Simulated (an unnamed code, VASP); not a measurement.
## Cross-check of HfO2 (amorphous HfO2) between VASP and the unnamed code

Wanted: the spread between two codes on one cell, functional and k mesh. Of the first pair: The structure shown is the start of the unnamed-code relaxation below; VASP solves that cell, so the two are compared at the walk's first step.

Program: the unnamed code. Level of theory: plane waves, with VASP 6.6.1 beside it; PBE. Results are calculated unless marked as measured.

## Step 1: Set-up

The cell holds 66 atoms: 22 Hf and 44 O. Cell: a = 8.981 Å, b = 9.314 Å, c = 9.114 Å, α = 87.5°, β = 90.5°, γ = 92.4°. As first built, before any earlier steps moved the atoms or strained the cell (in the runner's words): 66 atoms (22 Zr, 44 O) placed at random at 5.13 g/cm^3, melted at 5000 K for 10 ps at fixed volume with the Morse and Coulomb pair potential with partial charges (Pedone, Malavasi, Menziani, Cormack and Segre, J. Phys. Chem. B 110, 11780 (2006)). Quenched from 5000 K to 300 K at 5 K/ps and fixed volume, held 10 ps at zero pressure, then minimised at fixed cell. Then Zr was replaced by Hf and the cell scaled by 1.008 (the potential has no terms for the new elements, so the cell is a start for a DFT relaxation).

## Step 2: unnamed code: relaxation, PBE

The unnamed code runs on its PAW soft_1 files.

The two programs are compared at the cell with which this relaxation starts, whose forces are those of its first step.

File input.yaml:

```yaml
crystal:
  lattice:
    - [8.97939, -0.18898, -0.04103]
    - [-0.18898, 9.3096, 0.19898]
    - [-0.04103, 0.19898, 9.11212]
  atoms:
    - { symbol: Hf, position: [0.74533, 0.0586, 0.39804] }
    - { symbol: Hf, position: [0.18789, 0.64173, 0.40143] }
    - { symbol: Hf, position: [0.91641, 0.00613, 0.99829] }
    - { symbol: Hf, position: [0.70477, 0.28798, 0.08939] }
    - { symbol: Hf, position: [0.5979, 0.91294, 0.11563] }
    - { symbol: Hf, position: [0.85411, 0.22789, 0.72954] }
    - { symbol: Hf, position: [0.33302, 0.11175, 0.03175] }
    - { symbol: Hf, position: [0.00627, 0.56096, 0.72952] }
    - { symbol: Hf, position: [0.00067, 0.91614, 0.62506] }
    - { symbol: Hf, position: [0.14832, 0.04313, 0.32811] }
    - { symbol: Hf, position: [0.49768, 0.55389, 0.00635] }
    - { symbol: Hf, position: [0.32641, 0.74671, 0.70722] }
    - { symbol: Hf, position: [0.42531, 0.0983, 0.623] }
    - { symbol: Hf, position: [0.59441, 0.42728, 0.66056] }
    - { symbol: Hf, position: [0.43488, 0.31578, 0.34759] }
    - { symbol: Hf, position: [0.13963, 0.42702, 0.13219] }
    - { symbol: Hf, position: [0.60496, 0.66362, 0.39317] }
    - { symbol: Hf, position: [0.91049, 0.37554, 0.37727] }
    - { symbol: Hf, position: [0.67883, 0.81308, 0.73855] }
    - { symbol: Hf, position: [0.17819, 0.77944, 0.06761] }
    - { symbol: Hf, position: [0.26167, 0.34124, 0.77299] }
    - { symbol: Hf, position: [0.85626, 0.60889, 0.10794] }
    - { symbol: O, position: [0.61142, 0.69545, 0.1349] }
    - { symbol: O, position: [0.38169, 0.90362, 0.07046] }
    - { symbol: O, position: [0.32455, 0.15514, 0.24639] }
    - { symbol: O, position: [0.72717, 0.25942, 0.29884] }
    - { symbol: O, position: [0.91283, 0.40104, 0.15184] }
    - { symbol: O, position: [0.23424, 0.54982, 0.73489] }
    - { symbol: O, position: [0.48453, 0.90445, 0.66716] }
    - { symbol: O, position: [0.55107, 0.12595, 0.0546] }
    - { symbol: O, position: [0.39053, 0.67718, 0.47601] }
    - { symbol: O, position: [0.7161, 0.90448, 0.93173] }
    - { symbol: O, position: [0.62617, 0.87514, 0.33728] }
    - { symbol: O, position: [0.87272, 0.21186, 0.51663] }
    - { symbol: O, position: [0.20207, 0.8237, 0.84896] }
    - { symbol: O, position: [0.95239, 0.80214, 0.05355] }
    - { symbol: O, position: [0.02127, 0.55423, 0.94749] }
    - { symbol: O, position: [0.46777, 0.4249, 0.83384] }
    - { symbol: O, position: [0.80833, 0.44053, 0.70187] }
    - { symbol: O, position: [0.21934, 0.03314, 0.5376] }
    - { symbol: O, position: [0.79523, 0.57849, 0.31695] }
    - { symbol: O, position: [0.19705, 0.83725, 0.28845] }
    - { symbol: O, position: [0.95715, 0.96953, 0.41544] }
    - { symbol: O, position: [0.83181, 0.20137, 0.94573] }
    - { symbol: O, position: [0.62796, 0.22191, 0.69949] }
    - { symbol: O, position: [0.53252, 0.12837, 0.44048] }
    - { symbol: O, position: [0.50419, 0.69817, 0.8384] }
    - { symbol: O, position: [0.78952, 0.0317, 0.17541] }
    - { symbol: O, position: [0.29682, 0.60103, 0.06407] }
    - { symbol: O, position: [0.12822, 0.74978, 0.58197] }
    - { symbol: O, position: [0.23454, 0.30838, 0.99337] }
    - { symbol: O, position: [0.06958, 0.61515, 0.21241] }
    - { symbol: O, position: [0.71215, 0.48934, 0.99121] }
    - { symbol: O, position: [0.1215, 0.02426, 0.08582] }
    - { symbol: O, position: [0.04897, 0.33667, 0.74674] }
    - { symbol: O, position: [0.3697, 0.31109, 0.58306] }
    - { symbol: O, position: [0.76957, 0.96188, 0.60598] }
    - { symbol: O, position: [0.06776, 0.25503, 0.29777] }
    - { symbol: O, position: [0.50875, 0.3838, 0.15281] }
    - { symbol: O, position: [0.33176, 0.13697, 0.81495] }
    - { symbol: O, position: [0.03238, 0.5077, 0.50031] }
    - { symbol: O, position: [0.97819, 0.04577, 0.78668] }
    - { symbol: O, position: [0.27417, 0.45512, 0.31375] }
    - { symbol: O, position: [0.57426, 0.44986, 0.44537] }
    - { symbol: O, position: [0.65316, 0.6541, 0.59842] }
    - { symbol: O, position: [0.89274, 0.74767, 0.73184] }
kpoints:
  mp_grid: { grid: [1, 1, 1] }
hamiltonian:
  xc: pbe
  pseudopotentials: { kind: paw, paw: { folder: soft_1 } }
scf:
  occupations: { method: fixed }
output:
  forces: true
  eigenvalues: true
  stress: true
relax:
  f_tol: 0.05
  max_steps: 70
```

Command:

```sh
$ dft run input.yaml --threads 4 --pin off --max-ram 8192MiB --backend cpu --events-out ev --progress --plain --runs-dir out
```

Numbers of over 12 decimals in the logs are rounded to 6 here.

What it wrote:

```text
Warning: output.stress: scf.convergence.dr2_threshold = 1e-7 eV (the SCF's general default) is looser than the 6.6e-9 eV advised for a printed stress (1e-10 eV for each atom of the cell: 66). What an SCF threshold leaves in a stress goes as its square root, and in the free energy as the threshold itself, and one threshold admits the most on a small cell: [figures from the program's tests cut] Every solve of this run  [...]
Engine: dft, x86_64-unknown-linux-gnu
Pseudopotentials: kind: paw
Pseudopotential: Hf, paw, valence charge 26, recommended cutoff 420 eV (normal), soft_1/Hf.paw
Pseudopotential: O, paw, valence charge 6, recommended cutoff 420 eV (normal), soft_1/O.paw
Functional definition: PBE
  parameter kappa = 0.804
  parameter beta = 0.066725
  exchange = pbe_x(kappa = kappa, mu = beta*pi^2/3)
  correlation = pbe_c(beta = beta)
Crystal: 66 atoms, lattice volume = 761.030 Å³
Basis set: ecut = 420 eV, 14887 PW (Γ), exchange–correlation on 128×128×128 points (8 copies of the dense FFT grid, shifted against one another)
Bands: 502, of which v1, the nominal top of the filled ones, is band 418 counted from 1 (417 counted from 0)
Symmetry: 1 space group operations
Space group: P1 (ITA 1), of the structure as read, at distance tolerance 9.1e-5 Å
k-points: 1
Non-local potential: Hf, projectors of the file, l = 0: 3, l = 1: 2, l = 2: 2, l = 3: 3
Non-local potential: O, projectors of the file, l = 0: 2, l = 1: 2, l = 2: 1
PAW form: soft (Blöchl's): semilocal exchange-correlation on the pseudo side does not see the compensation charge
PAW one-centre angular grid: Hf, 590 points (default); XC on 64 Gauss nodes
PAW one-centre angular grid: O, 110 points (default); XC on 64 Gauss nodes
Initial density: superposition of atomic densities (chi_scale 0.1, normalization cell, long waves kept (reshape's long-wave potential 0.06 eV rms))
Initial wavefunctions: pseudopotential atomic-orbital guess
Functional: x = pbe(κ = 0.804, μ = 0.219515), c = pbe(β = 0.066725)
SCF iter   1: F=—  HF=-370978.676352 eV  |F-HF|=—  |Δ(HF+E_count)|=         —  Δρ=8.98e-2  dr2=5.70e1  ethr=3.10e-3  ⟨swp⟩=5.0  Hψ=1393  notcnv=0  defer=81
preconditioner: auto → Resta (q_TF=auto, 2.771 Å⁻¹)  ε∞=4.8  [insulator: Δε(μ)=3.678 eV  Ē_g=19.364 eV  n_scr=262 (ndim 8)  ℏωp=37.9 eV  f_vac=0.031  ε∞_Penn≈4.8]
SCF iter   2: F=—  HF=-370965.321421 eV  |F-HF|=—  |Δ(HF+E_count)|=    1.34e1  Δρ=4.50e-2  dr2=1.62e1  ethr=3.10e-3  ⟨swp⟩=2.0  Hψ=978  notcnv=0  defer=80
SCF iter   3: F=—  HF=-370961.496379 eV  |F-HF|=—  |Δ(HF+E_count)|=    3.83e0  Δρ=2.32e-2  dr2=4.12e0  ethr=1.94e-3  ⟨swp⟩=3.0  Hψ=758  notcnv=0  defer=81
SCF iter   4: F=—  HF=-370959.472252 eV  |F-HF|=—  |Δ(HF+E_count)|=    2.02e0  Δρ=7.88e-3  dr2=4.34e-1  ethr=4.92e-4  ⟨swp⟩=3.0  Hψ=1001  notcnv=0  defer=81
SCF iter   5: F=—  HF=-370959.708080 eV  |F-HF|=—  |Δ(HF+E_count)|=   2.36e-1  Δρ=3.63e-3  dr2=8.58e-2  ethr=5.19e-5  ⟨swp⟩=3.0  Hψ=844  notcnv=0  defer=82
SCF iter   6: F=—  HF=-370959.703602 eV  |F-HF|=—  |Δ(HF+E_count)|=   4.48e-3  Δρ=9.86e-4  dr2=9.90e-3  ethr=1.03e-5  ⟨swp⟩=3.0  Hψ=841  notcnv=0  defer=82
SCF iter   7: F=—  HF=-370959.715490 eV  |F-HF|=—  |Δ(HF+E_count)|=   1.19e-2  Δρ=5.44e-4  dr2=2.76e-3  ethr=1.18e-6  ⟨swp⟩=2.0  Hψ=922  notcnv=0  defer=82
SCF iter   8: F=—  HF=-370959.718737 eV  |F-HF|=—  |Δ(HF+E_count)|=   3.25e-3  Δρ=3.35e-4  dr2=7.68e-4  ethr=3.31e-7  ⟨swp⟩=2.0  Hψ=840  notcnv=0  defer=82
SCF iter   9: F=—  HF=-370959.718526 eV  |F-HF|=—  |Δ(HF+E_count)|=   2.11e-4  Δρ=1.02e-4  dr2=1.04e-4  ethr=9.19e-8  ⟨swp⟩=2.0  Hψ=840  notcnv=0  defer=82
SCF iter  10: F=—  HF=-370959.718694 eV  |F-HF|=—  |Δ(HF+E_count)|=   1.67e-4  Δρ=4.91e-5  dr2=1.82e-5  ethr=1.24e-8  ⟨swp⟩=2.0  Hψ=840  notcnv=0  defer=82
SCF iter  11: F=-370959.718701 eV  HF=-370959.718707 eV  |F-HF|=5.93e-6  |Δ(HF+E_count)|=   1.34e-5  Δρ=4.06e-5  dr2=1.03e-5  ethr=2.18e-9  ⟨swp⟩=13.0  Hψ=2780  notcnv=0
SCF 1 converged in 11 iterations: F = -370959.718701 eV  dr2 = 1.03e-5
[...]
--- Relaxed structure (10 steps of the walk, 10 accepted, 0 SCFs on fresh bases) ---
  F+E_penalty+E_count = -370962.37844582 eV   max|allowed force component| = 2.498e-2 eV/Å
  atoms:
    - { symbol: Hf, position: [0.753016, 0.062420, 0.402960] }
    - { symbol: Hf, position: [0.197650, 0.633343, 0.398083] }
    - { symbol: Hf, position: [0.916565, 0.015189, 0.998348] }
    - { symbol: Hf, position: [0.704133, 0.282330, 0.094420] }
    - { symbol: Hf, position: [0.590620, 0.916446, 0.116101] }
    - { symbol: Hf, position: [0.850464, 0.226185, 0.718799] }
    - { symbol: Hf, position: [0.324505, 0.109952, 0.023983] }
    - { symbol: Hf, position: [0.011274, 0.568766, 0.729654] }
    - { symbol: Hf, position: [0.016863, 0.920253, 0.636684] }
    - { symbol: Hf, position: [0.153674, 0.035809, 0.335387] }
    - { symbol: Hf, position: [0.484684, 0.540691, -0.00450293] }
    - { symbol: Hf, position: [0.323045, 0.757740, 0.694970] }
    - { symbol: Hf, position: [0.448455, 0.108182, 0.637031] }
    - { symbol: Hf, position: [0.608529, 0.474789, 0.683875] }
    - { symbol: Hf, position: [0.453122, 0.303658, 0.355811] }
    - { symbol: Hf, position: [0.138859, 0.420542, 0.134893] }
    - { symbol: Hf, position: [0.599237, 0.662829, 0.378649] }
    - { symbol: Hf, position: [0.913667, 0.385409, 0.383563] }
    - { symbol: Hf, position: [0.685626, 0.819575, 0.740341] }
    - { symbol: Hf, position: [0.163792, 0.775003, 0.060302] }
    - { symbol: Hf, position: [0.249979, 0.335171, 0.754770] }
    - { symbol: Hf, position: [0.844012, 0.608136, 0.100363] }
    - { symbol: O, position: [0.608603, 0.689240, 0.127539] }
    - { symbol: O, position: [0.379066, 0.892616, 0.051310] }
    - { symbol: O, position: [0.330117, 0.152107, 0.244801] }
    - { symbol: O, position: [0.703793, 0.274735, 0.326003] }
    - { symbol: O, position: [0.902608, 0.391778, 0.146409] }
    - { symbol: O, position: [0.245460, 0.553310, 0.746619] }
    - { symbol: O, position: [0.484931, 0.912383, 0.713394] }
    - { symbol: O, position: [0.546204, 0.124747, 0.041948] }
    - { symbol: O, position: [0.395672, 0.702668, 0.486847] }
    - { symbol: O, position: [0.716098, 0.906738, 0.937641] }
    - { symbol: O, position: [0.636512, 0.875893, 0.333491] }
    - { symbol: O, position: [0.906922, 0.202896, 0.509732] }
    - { symbol: O, position: [0.176992, 0.832351, 0.836625] }
    - { symbol: O, position: [0.935493, 0.809027, 0.078699] }
    - { symbol: O, position: [0.029237, 0.573641, 0.958831] }
    - { symbol: O, position: [0.460315, 0.391095, 0.838234] }
    - { symbol: O, position: [0.822921, 0.447341, 0.653853] }
    - { symbol: O, position: [0.224460, -0.00160736, 0.549419] }
    - { symbol: O, position: [0.786582, 0.567093, 0.318367] }
    - { symbol: O, position: [0.208130, 0.832076, 0.282792] }
    - { symbol: O, position: [0.955594, 0.950253, 0.417199] }
    - { symbol: O, position: [0.817261, 0.201825, 0.934235] }
    - { symbol: O, position: [0.624744, 0.243226, 0.685877] }
    - { symbol: O, position: [0.526612, 0.098647, 0.436964] }
[...]
- { symbol: O, position: [0.515740, 0.387598, 0.151621] }
    - { symbol: O, position: [0.307986, 0.126148, 0.806232] }
    - { symbol: O, position: [0.064812, 0.483474, 0.512387] }
    - { symbol: O, position: [0.997395, 0.061812, 0.793707] }
    - { symbol: O, position: [0.291344, 0.459257, 0.309042] }
    - { symbol: O, position: [0.546117, 0.462947, 0.477049] }
    - { symbol: O, position: [0.686921, 0.680609, 0.575283] }
    - { symbol: O, position: [0.897478, 0.755001, 0.757383] }
```

Run time: 75 s. Hardware: 4 threads of Intel Xeon Platinum 8488C (Sapphire Rapids), shared host; peak memory 1.4 GiB.

## Step 3: VASP: single point, PBE, start cell, pair 1

The same cell, functional and mesh now go to VASP, with its own data sets.

Lines of VASP's logs that name or quote its potential files are left out.

File INCAR:

```
SYSTEM = HfO2
PREC = Accurate
ENCUT = 520
EDIFF = 1E-06
NELM = 120
ISMEAR = 0
SIGMA = 0.01
LREAL = Auto
ALGO = Normal
GGA = PE
NBANDS = 288
LASPH = .TRUE.
LORBIT = 11
LWAVE = .FALSE.
LCHARG = .FALSE.
ISIF = 2
GGA_COMPAT = .FALSE.
EFERMI = MIDGAP
NCORE = 2
```

File POSCAR:

```
HfO2
1.0
    8.9793900000     -0.1889800000     -0.0410300000
   -0.1889800000      9.3096000000      0.1989800000
   -0.0410300000      0.1989800000      9.1121200000
Hf O
22 44
Direct
    0.7453297050      0.0586007674      0.3980435395
    0.1878907803      0.6417279141      0.4014343686
    0.9164116906      0.0061273095      0.9982947063
    0.7047684194      0.2879823749      0.0893879707
    0.5978993445      0.9129374048      0.1156345093
    0.8541114123      0.2278878970      0.7295447226
    0.3330204680      0.1117466041      0.0317520501
    0.0062746507      0.5609614473      0.7295160007
    0.0006656885      0.9161350733      0.6250614299
    0.1483189335      0.0431319744      0.3281127910
    0.4976768706      0.5538891545      0.0063549227
    0.3264064098      0.7467088597      0.7072242602
    0.4253115328      0.0982974508      0.6230044496
    0.5944111757      0.4272787575      0.6605563539
    0.4348779289      0.3157836203      0.3475929220
    0.1396333272      0.4270198605      0.1321932485
    0.6049566406      0.6636152517      0.3931659381
    0.9104903902      0.3755365655      0.3772703997
    0.6788276454      0.8130776783      0.7385510838
    0.1781940380      0.7794449866      0.0676151475
    0.2616663046      0.3412435623      0.7729853782
    0.8562605238      0.6088916743      0.1079414125
    0.6114181320      0.6954545667      0.1348977994
    0.3816914706      0.9036168584      0.0704621009
    0.3245463313      0.1551415579      0.2463911876
    0.7271747441      0.2594160179      0.2988346708
    0.9128256842      0.4010369206      0.1518367747
    0.2342428858      0.5498237069      0.7348901314
    0.4845315081      0.9044551781      0.6671566920
    0.5510667238      0.1259533929      0.0546028873
    0.3905281376      0.6771810983      0.4760119352
    0.7161017757      0.9044785887      0.9317270302
    0.6261698187      0.8751419134      0.3372822142
    0.8727245826      0.2118597343      0.5166253341
    0.2020734605      0.8237048368      0.8489561469
    0.9523905441      0.8021426398      0.0535513406
    0.0212725682      0.5542329918      0.9474953724
    0.4677723888      0.4249035669      0.8338394786
    0.8083344073      0.4405346392      0.7018683224
    0.2193378180      0.0331354890      0.5376033383
    0.7952352850      0.5784906022      0.3169537324
    0.1970465906      0.8372478003      0.2884498069
    0.9571548837      0.9695280704      0.4154417819
    0.8318113854      0.2013744258      0.9457250056
    0.6279643063      0.2219095089      0.6994870372
    0.5325230982      0.1283717365      0.4404799338
    0.5041922720      0.6981672901      0.8383960792
    0.7895177253      0.0316983900      0.1754132481
    0.2968254256      0.6010296924      0.0640669635
    0.1282237652      0.7497778165      0.5819688756
    0.2345409656      0.3083767031      0.9933651466
    0.0695777861      0.6151480662      0.2124151805
    0.7121468988      0.4893389600      0.9912128814
    0.1215011661      0.0242637501      0.0858150674
    0.0489746962      0.3366705514      0.7467437573
    0.3697036304      0.3110928822      0.5830550605
    0.7695667811      0.9618839106      0.6059818862
    0.0677566844      0.2550328691      0.2977719363
    0.5087539939      0.3838015148      0.1528080568
    0.3317621987      0.1369701050      0.8149539176
    0.0323822253      0.5076982284      0.5003124245
    0.9781875605      0.0457725571      0.7866805104
    0.2741702427      0.4551198281      0.3137458091
    0.5742581338      0.4498586328      0.4453682503
    0.6531583863      0.6540947905      0.5984169773
    0.8927356786      0.7476676443      0.7318448437
```

File KPOINTS:

```
Automatic mesh
0
Gamma
1 1 1
0 0 0
```

Potentials, in the order of the species: Hf_pv and O (PBE family, release 64).

Command:

```sh
$ mpirun -np 8 vasp_gam
```

What it wrote:

```text
[banner, memory and clock lines left out]
running    8 mpi-ranks, on    1 nodes
[...]
LDA part: xc-table for (Slater+PW92), standard interpolation
 POSCAR, INCAR and KPOINTS ok, starting setup
[...]
entering main loop
       N       E                     dE             d eps       ncg     rms          rms(c)
DAV:   1     0.476604051667E+04    0.47660E+04   -0.31703E+05   576   0.179E+03
DAV:   2    -0.378594776567E+03   -0.51446E+04   -0.49654E+04   712   0.496E+02
DAV:   3    -0.767743416749E+03   -0.38915E+03   -0.38657E+03   664   0.121E+02
DAV:   4    -0.776848231522E+03   -0.91048E+01   -0.90671E+01   672   0.198E+01
[...]
DAV:  16    -0.656741947451E+03   -0.92006E-05   -0.11695E-05   592   0.762E-03    0.140E-02
DAV:  17    -0.656741949408E+03   -0.19573E-05   -0.40722E-06   568   0.481E-03    0.700E-03
DAV:  18    -0.656741949448E+03   -0.39763E-07   -0.57721E-07   384   0.205E-03
   1 F= -.65674195E+03 E0= -.65674195E+03  d E =0.000000E+00
```

OUTCAR, selected parts (step 3):

```text
  Total      115.5539434    115.5512377    117.2066361     -0.5736119     -3.4882369     -3.9900039
  in kB      243.2728612    243.2671650    246.7522342     -1.2076110     -7.3436989     -8.4000566
  external PRESSURE =     244.4307535 kB  Pullay stress =       0.0000000 kB

 POSITION                                       TOTAL-FORCE (eV/Angst)
 -----------------------------------------------------------------------------------
      6.66520      0.48390      3.60810        -0.056696     -0.059030     -0.025607
      1.54940      6.01860      3.77790        -0.148338     -0.156524     -0.065817
      8.18670      0.08250      9.06020         0.329253      0.304892     -0.174522
      6.27030      2.56560      0.84290        -0.033050      0.027446     -0.451160
      5.19150      8.40910      1.21080        -0.161365      0.033187      0.238605
      7.59640      2.10530      6.65800        -0.146523     -0.693109      0.116181
      2.96790      0.98370      0.29790        -0.368234      0.180680     -0.269845
     -0.07960      5.36630      6.75880        -0.208337      0.436625     -0.553161
     -0.19280      8.65310      5.87790         0.644167      0.214054      0.015636
      1.31020      0.43880      2.99230        -0.172461      0.185249     -0.422837
      4.36390      5.06370      0.14770        -0.108461     -0.060153      0.132675
      2.76080      7.03060      6.57950         0.580443      0.052494     -1.013196
      3.77490      0.95870      5.67900        -0.017168     -0.023172      0.334588
      5.22960      3.99690      6.07970        -0.512547      0.848527     -0.090515
[...]
-----------------------------------------------------------------------------------
    total drift:                                0.010903     -0.000880     -0.003459

  FREE ENERGIE OF THE ION-ELECTRON SYSTEM (eV)
  ---------------------------------------------------
  free  energy   TOTEN  =      -656.7419494478 eV

  energy  without entropy=     -656.7419494478  energy(sigma->0) =     -656.74194945

[... 1 further part left out ...]
```

Harder data sets than Hf_pv exist (the GW ones), and pressures, volumes and forces can shift noticeably with them.

## Step 4: Comparison

Known differences besides the potentials themselves: fixed occupations in the unnamed code, narrow Gaussian smearing in VASP; the data sets hold 836 valence electrons in the unnamed code (on its PAW soft_1 files) and 484 in VASP; the cutoff is 420 eV in the unnamed code and 520 eV in VASP (PREC = Accurate, projectors in real space). Total energies have different zeros and are not compared.

Forces on 8 of the 66 atoms, those with the largest forces and the largest differences (eV/Å; atoms numbered as in POSCAR):

```
atom         unnamed x, y, z            VASP x, y, z
Hf12    0.608, 0.107, -1.024    0.580, 0.052, -1.013
Hf16   0.008, -0.538, -0.211  -0.034, -0.397, -0.175
Hf17   -0.380, 0.318, -1.214   -0.343, 0.242, -1.129
Hf22   -0.676, 1.026, -0.425   -0.521, 0.880, -0.390
 O35    -0.970, 1.015, 0.137    -0.914, 0.929, 0.173
 O43  -0.633, -0.610, -0.713  -0.582, -0.538, -0.658
 O45   -0.422, -1.168, 0.352   -0.389, -1.085, 0.318
 O53   0.372, -0.048, -1.316   0.297, -0.030, -1.177
```

The forces differ by 48 meV/Å r.m.s., which is 12.2 % of the r.m.s. force of 0.392 eV/Å (both taken over all components).

## Step 5: unnamed code: relaxation, PBE

This run makes the geometry at which the two programs are then compared.

The structure compared here is the end of the unnamed-code relaxation.

This is the run of step 2 again, met here at its other cell.

(Part 1 of 3 ends here.)

[Lines on the potential files, build, host, timing and source positions are cut from VASP's logs without a mark.]

[Logs are printed without paths, hosts, clocks, repeated set-up lines and the standing remarks that a program may print on its own settings, such as how far it seeks lower states.]

[Hosts, paths, dates, database ids (printed as entryN), source tags and the programs' standing remarks are cut or masked in the printed files.]

[VASP runs that did not converge can be left out without a line of their own.]
